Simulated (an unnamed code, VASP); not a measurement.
# GaS: VASP beside the unnamed code, part 2 of 2

One calculation is typed for both programs; each brings its own data sets. How far apart do they land? The structure shown is the start of the unnamed-code relaxation below; VASP solves that cell, so the two are compared at the walk's first step.

VASP 6.6.1 and the unnamed code.

So far. Step 4 (Differences): The forces differ by 3.2 meV/Å r.m.s., which is 2.6 % of the r.m.s. force of 0.121 eV/Å (both taken over all components). Where the cell holds vacuum, a pressure given here is an average over it and none of the material.

## Step 6: VASP: single point, PBE with D3(BJ), start cell, pair 2

Level of this step: PBE with D3(BJ); plane waves and PAW (S, Ga_d) (VASP).

The same cell, functional, mesh and smearing now go to VASP, with its own data sets.

Input file INCAR:

```
SYSTEM = GaS
PREC = Accurate
ENCUT = 400
EDIFF = 1E-06
NELM = 120
ISMEAR = -1
SIGMA = 0.02
LREAL = .FALSE.
ALGO = Normal
GGA = PE
IVDW = 12
NBANDS = 47
LORBIT = 11
LWAVE = .FALSE.
LCHARG = .FALSE.
ISIF = 2
LDIPOL = .TRUE.
IDIPOL = 3
DIPOL = 0.5 0.5 0.5
LVHAR = .TRUE.
LASPH = .TRUE.
GGA_COMPAT = .FALSE.
EFERMI = MIDGAP
NELMDL = -8
KPAR = 2
```

Input file POSCAR:

```
GaS
1.0
    3.5850000000      0.0000000000      0.0000000000
   -1.7925000000      3.1047010000      0.0000000000
    0.0000000000      0.0000000000     52.0000000000
S Ga
4 4
Direct
    0.6666666130      0.3333332260      0.3807692308
    0.6666666130      0.3333332260      0.4701923077
    0.3333333870      0.6666667740      0.5298076923
    0.3333333870      0.6666667740      0.6192307692
    0.3333333870      0.6666667740      0.4016346154
    0.3333333870      0.6666667740      0.4493269231
    0.6666666130      0.3333332260      0.5506730769
    0.6666666130      0.3333332260      0.5983653846
```

Input file KPOINTS:

```
Automatic mesh
0
Gamma
6 6 1
0 0 0
```

The projector-augmented-wave data sets are S and Ga_d (PBE family, release 64).

On the command line:

```console
mpirun -np 2 vasp_std
```

Numbers of over 12 decimals in the logs are rounded to 6 here.

What it wrote:

```text
[banner, memory and clock lines left out]
running    2 mpi-ranks, on    1 nodes
[...]
LDA part: xc-table for (Slater+PW92), standard interpolation
|                                                                             |
|           W    W    AA    RRRRR   N    N  II  N    N   GGGG   !!!           |
|           W    W   A  A   R    R  NN   N  II  NN   N  G    G  !!!           |
|           W    W  A    A  R    R  N N  N  II  N N  N  G       !!!           |
|           W WW W  AAAAAA  RRRRR   N  N N  II  N  N N  G  GGG   !            |
|           WW  WW  A    A  R   R   N   NN  II  N   NN  G    G                |
|           W    W  A    A  R    R  N    N  II  N    N   GGGG   !!!           |
|                                                                             |
|     One of the lattice vectors is very long (>50 A), but AMIN is rather     |
|     large. This can spoil convergence since charge sloshing might occur     |
|     along the long lattice vector. If problems with convergence are         |
|     observed, try to decrease AMIN to a smaller value (e.g. 0.01).          |
|     Note: This warning only applies if the self-consistency cycle is        |
|     used.                                                                   |
|                                                                             |

 POSCAR, INCAR and KPOINTS ok, starting setup
[...]
entering main loop
       N       E                     dE             d eps       ncg     rms          rms(c)
DAV:   1     0.546965870912E+03    0.54697E+03   -0.29721E+04   818   0.126E+03
DAV:   2     0.409295493627E+02   -0.50604E+03   -0.49210E+03   874   0.307E+02
DAV:   3    -0.293855200293E+02   -0.70315E+02   -0.69653E+02   837   0.121E+02
DAV:   4    -0.341094589563E+02   -0.47239E+01   -0.46987E+01   910   0.349E+01
[...]
DAV:  28    -0.332290994318E+02   -0.36455E-05   -0.76419E-08   473   0.663E-03    0.619E-04
DAV:  29    -0.332291046909E+02   -0.52591E-05   -0.14611E-07   511   0.631E-03    0.113E-03
DAV:  30    -0.332291054895E+02   -0.79853E-06   -0.60940E-08   455   0.786E-03
   1 F= -.35153880E+02 E0= -.35153880E+02  d E =0.000000E+00
```

From OUTCAR (step 6):

```text
 Edisp (eV)   -1.92477

  Total       0.30013     0.30013    -0.86776    -0.00000     0.00000     0.00000
  in kB       0.83082     0.83082    -2.40213    -0.00000     0.00000     0.00000
  external pressure =       -0.25 kB  Pullay stress =        0.00 kB

 POSITION                                       TOTAL-FORCE (eV/Angst)
 -----------------------------------------------------------------------------------
      1.79250      1.03490     19.80000        -0.000000      0.000000     -0.091501
      1.79250      1.03490     24.45000         0.000000      0.000000      0.052923
      0.00000      2.06980     27.55000         0.000000     -0.000000     -0.052923
      0.00000      2.06980     32.20000        -0.000000      0.000000      0.091501
      0.00000      2.06980     20.88500         0.000000     -0.000000      0.285799
      0.00000      2.06980     23.36500         0.000000      0.000000     -0.250135
      1.79250      1.03490     28.63500        -0.000000     -0.000000      0.250135
      1.79250      1.03490     31.11500        -0.000000      0.000000     -0.285799
 -----------------------------------------------------------------------------------
    total drift:                                0.000000      0.000000      0.000000

  FREE ENERGIE OF THE ION-ELECTRON SYSTEM (eV)
  ---------------------------------------------------
  free  energy   TOTEN  =       -35.1538801696 eV

  energy  without entropy=      -35.1538801696  energy(sigma->0) =      -35.15388017

[... 3 further parts left out ...]
[key lines of the parts left out:]
E-fermi :  -2.0445
```

## Step 7: Comparison

Forces (eV/Å; atoms numbered as in POSCAR):

| atom | unnamed code x, y, z | VASP x, y, z |
| --- | --- | --- |
| S1 | 0.000, 0.000, -0.085 | 0.000, 0.000, -0.092 |
| S2 | 0.000, 0.000, 0.046 | 0.000, 0.000, 0.053 |
| S3 | 0.000, 0.000, -0.046 | 0.000, 0.000, -0.053 |
| S4 | 0.000, 0.000, 0.085 | 0.000, 0.000, 0.092 |
| Ga5 | 0.000, 0.000, 0.280 | 0.000, 0.000, 0.286 |
| Ga6 | 0.000, 0.000, -0.245 | 0.000, 0.000, -0.250 |
| Ga7 | 0.000, 0.000, 0.245 | 0.000, 0.000, 0.250 |
| Ga8 | 0.000, 0.000, -0.280 | 0.000, 0.000, -0.286 |

The forces differ by 3.5 meV/Å r.m.s., which is 3.1 % of the r.m.s. force of 0.114 eV/Å (both taken over all components). Where the cell holds vacuum, a pressure given here is an average over it and none of the material.

## Step 8: unnamed code: relaxation, PBE with D3(BJ)

The two programs are compared at the cell with which this relaxation starts, whose forces are those of its first step. This pair takes another cell of the material, with 12 atoms against 8 for the pair before.

The structure compared here is the start of the unnamed-code relaxation; VASP solves that cell, so the two are compared at the walk's first step.

Input file input.yaml:

```yaml
crystal:
  lattice:
    - [3.585, 0.0, 0.0]
    - [-1.7925, 3.1047010726, 0.0]
    - [0.0, 0.0, 67.5]
  atoms:
    - { symbol: S, position: [0.66666667, 0.33333333, 0.3507407393] }
    - { symbol: Ga, position: [0.33333333, 0.66666667, 0.3668148173] }
    - { symbol: Ga, position: [0.33333333, 0.66666667, 0.4035555543] }
    - { symbol: S, position: [0.66666667, 0.33333333, 0.4196296323] }
    - { symbol: S, position: [0.33333333, 0.66666667, 0.4655555535] }
    - { symbol: Ga, position: [0.66666667, 0.33333333, 0.4816296315] }
    - { symbol: Ga, position: [0.66666667, 0.33333333, 0.5183703685] }
    - { symbol: S, position: [0.33333333, 0.66666667, 0.5344444465] }
    - { symbol: S, position: [0.66666667, 0.33333333, 0.5803703677] }
    - { symbol: Ga, position: [0.33333333, 0.66666667, 0.5964444457] }
    - { symbol: Ga, position: [0.33333333, 0.66666667, 0.6331851827] }
    - { symbol: S, position: [0.66666667, 0.33333333, 0.6492592607] }
  periodic: [true, true, false]
kpoints:
  mp_grid: { grid: [6, 6, 1] }
hamiltonian:
  xc: pbe
  dispersion: d3bj
  pseudopotentials: { kind: paw, paw: { folder: soft_1 } }
scf:
  occupations: { method: fermi_dirac, width: 0.02 }
relax:
  f_tol: 0.01
  max_steps: 100
  cell: {}
output:
  write_density: true
  write_potential: true
  elf: true
  volumetric_format: npy
```

On the command line:

```console
dft run input.yaml --threads 4 --pin off --max-ram 17510MiB --backend cpu --events-out ev --progress --plain --runs-dir out
```

What it wrote:

```text
[...]
Crystal: 12 atoms, lattice volume = 751.299 Å³
Basis set: ecut = 420 eV, 14451 PW (Γ), exchange–correlation on 48×48×960 points (8 copies of the dense FFT grid, shifted against one another)
Bands: 69, of which v1, the nominal top of the filled ones, is band 57 counted from 1 (56 counted from 0)
Symmetry: 12 space group operations
[...]
- { symbol: S, position: [0.333333, 0.666667, 0.465749] }
    - { symbol: Ga, position: [0.666667, 0.333333, 0.481864] }
    - { symbol: Ga, position: [0.666667, 0.333333, 0.518136] }
    - { symbol: S, position: [0.333333, 0.666667, 0.534251] }
    - { symbol: S, position: [0.666667, 0.333333, 0.580237] }
    - { symbol: Ga, position: [0.333333, 0.666667, 0.596358] }
    - { symbol: Ga, position: [0.333333, 0.666667, 0.632645] }
    - { symbol: S, position: [0.666667, 0.333333, 0.648824] }
[key lines of the parts left out:]
SCF converged after 9 iterations
Free energy (F): -28121.286033 eV
Fermi energy:    -4.878376 eV
P = ½ c Tr σ = 0.0195 N/m
```

Run time: 52 s. Hardware: 4 threads of Arm Neoverse V2, shared host; peak memory 1.5 GiB.

## Step 9: VASP: single point, PBE with D3(BJ), start cell, pair 3

The same cell, functional, mesh and smearing now go to VASP, with its own data sets.

Changes to INCAR since step 6:

```diff
@@ -11,3 +11,3 @@
 IVDW = 12
-NBANDS = 47
+NBANDS = 70
 LORBIT = 11
```

Input file POSCAR:

```
GaS
1.0
    3.5850000000      0.0000000000      0.0000000000
   -1.7925000000      3.1047010000      0.0000000000
    0.0000000000      0.0000000000     67.5000000000
S Ga
6 6
Direct
    0.6666666130      0.3333332260      0.3507407407
    0.6666666130      0.3333332260      0.4196296296
    0.3333333870      0.6666667740      0.4655555556
    0.3333333870      0.6666667740      0.5344444444
    0.6666666130      0.3333332260      0.5803703704
    0.6666666130      0.3333332260      0.6492592593
    0.3333333870      0.6666667740      0.3668148148
    0.3333333870      0.6666667740      0.4035555556
    0.6666666130      0.3333332260      0.4816296296
    0.6666666130      0.3333332260      0.5183703704
    0.3333333870      0.6666667740      0.5964444444
    0.3333333870      0.6666667740      0.6331851852
```

KPOINTS is that of step 6.

On the command line:

```console
mpirun -np 2 vasp_std
```

What it wrote:

```text
[banner, memory and clock lines left out]
running    2 mpi-ranks, on    1 nodes
[...]
LDA part: xc-table for (Slater+PW92), standard interpolation
 [... a notice as in an earlier step ...]

 POSCAR, INCAR and KPOINTS ok, starting setup
[...]
entering main loop
       N       E                     dE             d eps       ncg     rms          rms(c)
DAV:   1     0.903371615873E+03    0.90337E+03   -0.44136E+04  1116   0.136E+03
DAV:   2     0.926667869558E+02   -0.81070E+03   -0.77952E+03  1236   0.346E+02
DAV:   3    -0.396963349975E+02   -0.13236E+03   -0.12964E+03  1304   0.143E+02
DAV:   4    -0.509386426926E+02   -0.11242E+02   -0.11146E+02  1296   0.422E+01
[...]
DAV:  30    -0.498224789381E+02   -0.16670E-05   -0.40719E-08   668   0.377E-03    0.587E-04
DAV:  31    -0.498224800570E+02   -0.11189E-05   -0.30131E-08   664   0.114E-03    0.462E-04
DAV:  32    -0.498224805963E+02   -0.53932E-06   -0.11797E-08   634   0.198E-03
   1 F= -.52836940E+02 E0= -.52836940E+02  d E =-.296699E-21
```

From OUTCAR (step 9):

```text
 Edisp (eV)   -3.01446

  Total       0.40931     0.40931    -1.36835     0.00000     0.00000    -0.00000
  in kB       0.87288     0.87288    -2.91807     0.00000     0.00000    -0.00000
  external pressure =       -0.39 kB  Pullay stress =        0.00 kB

 POSITION                                       TOTAL-FORCE (eV/Angst)
 -----------------------------------------------------------------------------------
      1.79250      1.03490     23.67500         0.000000     -0.000000     -0.091614
      1.79250      1.03490     28.32500        -0.000000     -0.000000      0.053950
      0.00000      2.06980     31.42500        -0.000000     -0.000000     -0.050177
      0.00000      2.06980     36.07500        -0.000000     -0.000000      0.050177
      1.79250      1.03490     39.17500        -0.000000     -0.000000     -0.053950
      1.79250      1.03490     43.82500         0.000000      0.000000      0.091614
      0.00000      2.06980     24.76000         0.000000      0.000000      0.283144
      0.00000      2.06980     27.24000        -0.000000      0.000000     -0.250872
      1.79250      1.03490     32.51000         0.000000     -0.000000      0.253310
      1.79250      1.03490     34.99000         0.000000      0.000000     -0.253310
      0.00000      2.06980     40.26000        -0.000000      0.000000      0.250872
      0.00000      2.06980     42.74000         0.000000      0.000000     -0.283144
 -----------------------------------------------------------------------------------
    total drift:                               -0.000000      0.000076      0.000000

  FREE ENERGIE OF THE ION-ELECTRON SYSTEM (eV)
  ---------------------------------------------------
  free  energy   TOTEN  =       -52.8369401331 eV

  energy  without entropy=      -52.8369401331  energy(sigma->0) =      -52.83694013

[... 3 further parts left out ...]
[key lines of the parts left out:]
E-fermi :  -1.5492
```

## Step 10: Differences

Forces on 9 of the 12 atoms, those with the largest forces and the largest differences (eV/Å; atoms numbered as in POSCAR):

```csv
atom,"unnamed code x, y, z","VASP x, y, z"
S1,"0.000, 0.000, -0.084","0.000, 0.000, -0.092"
S4,"0.000, 0.000, 0.043","0.000, 0.000, 0.050"
S6,"0.000, 0.000, 0.084","0.000, 0.000, 0.092"
Ga7,"0.000, 0.000, 0.280","0.000, 0.000, 0.283"
Ga8,"0.000, 0.000, -0.245","0.000, 0.000, -0.251"
Ga9,"0.000, 0.000, 0.249","0.000, 0.000, 0.253"
Ga10,"0.000, 0.000, -0.249","0.000, 0.000, -0.253"
Ga11,"0.000, 0.000, 0.245","0.000, 0.000, 0.251"
Ga12,"0.000, 0.000, -0.280","0.000, 0.000, -0.283"
```

The forces differ by 3.5 meV/Å r.m.s., which is 3.1 % of the r.m.s. force of 0.111 eV/Å (both taken over all components). Where the cell holds vacuum, a pressure given here is an average over it and none of the material.

## Step 11: What came out

| Quantity | Value |
| --- | --- |
| r.m.s. force difference (single point, PBE with D3(BJ), start cell, pair 1) | 3.2 meV/Å |
| r.m.s. force difference (single point, PBE with D3(BJ), start cell, pair 2) | 3.5 meV/Å |
| r.m.s. force difference (single point, PBE with D3(BJ), start cell, pair 3) | 3.5 meV/Å |

The r.m.s. force difference is 3.5 meV/Å (single point, PBE with D3(BJ), start cell, pair 2), within the 12 meV/Å picked in this series as the mark of a large difference. 3 further pairs of this series are not shown here. Such differences can come from data sets, numerical settings and the points named under the comparisons, not from the functional's error against experiment.

[Lines on the potential files, build, host, timing and source positions are cut from VASP's logs without a mark.]

[Logs are printed without paths, hosts, clocks, repeated set-up lines and the standing remarks that a program may print on its own settings, such as how far it seeks lower states.]

[Hosts, paths, dates, database ids (printed as entryN), source tags and the programs' standing remarks are cut or masked in the printed files.]

[VASP runs that did not converge can be left out without a line of their own.]
